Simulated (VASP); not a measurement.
The system is AlInSb2.

```
CELL_PARAMETERS angstrom
4.50617 0.00000 0.00000
0.00000 4.50617 0.00000
0.00000 0.00000 6.34882
ATOMIC_POSITIONS crystal
Al 0.00000 0.00000 0.00000
In 0.50000 0.50000 0.50000
Sb 0.00000 0.50000 0.23337
Sb 0.50000 0.00000 0.76663
```

The cell comes from a database or a generator and needn't be the stable form of this composition.

```yaml
Program: VASP 6.6.1
Task: relaxation of cell and atoms
Functional: PBE
Potentials_or_basis: VASP PAW PBE potentials, release 64 (Al, In_d, Sb)
Cutoff: 600 eV
k_mesh: 8 × 8 × 6
Occupations: gaussian, width 0.02 eV
Spin: no spin polarisation
```

At the start: pressure 1.3 GPa; volume 32.23 Å³/atom.

Question: Where does the relaxation end?

Answer: Over 8 steps the energy falls by 3.9 meV/atom and the volume is 33.16 Å³/atom (+2.9 %); space group P-4m2 (No. 115, to 0.05 Å).

The path:
```
step  energy change (eV)  largest force (eV/Å)  pressure (GPa)  volume (Å³)
   1              0.0000                0.0548            1.32       128.92
   2             -0.0136                0.0125           -0.40       133.94
   3             -0.0152                0.0226            0.00       132.67
   4             -0.0152                0.0220           -0.03       132.75
   5             -0.0153                0.0117           -0.02       132.74
   6             -0.0154                0.0118           -0.02       132.72
   7             -0.0154                0.0053           -0.02       132.72
   8             -0.0154                0.0023           -0.01       132.63
```

Final structure:
```xyz
4
Lattice="4.5410 0.0000 0.0000 0.0000 4.5410 0.0000 0.0000 0.0000 6.4320" Properties=species:S:1:pos:R:3 pbc="T T T"
Al    4.5410    0.0000    0.0000
In    2.2705    2.2705    3.2160
Sb    0.0000    2.2705    1.4964
Sb    2.2705    0.0000    4.9356
```

Time and hardware: the PBE cell relaxation behind this (4 atoms in its input) took 8.6 min of wall time on one MPI rank of Intel Xeon 6975P-C (Granite Rapids). Command: `mpirun -np 1 vasp_std > vasp.out`. The host was shared with other jobs.
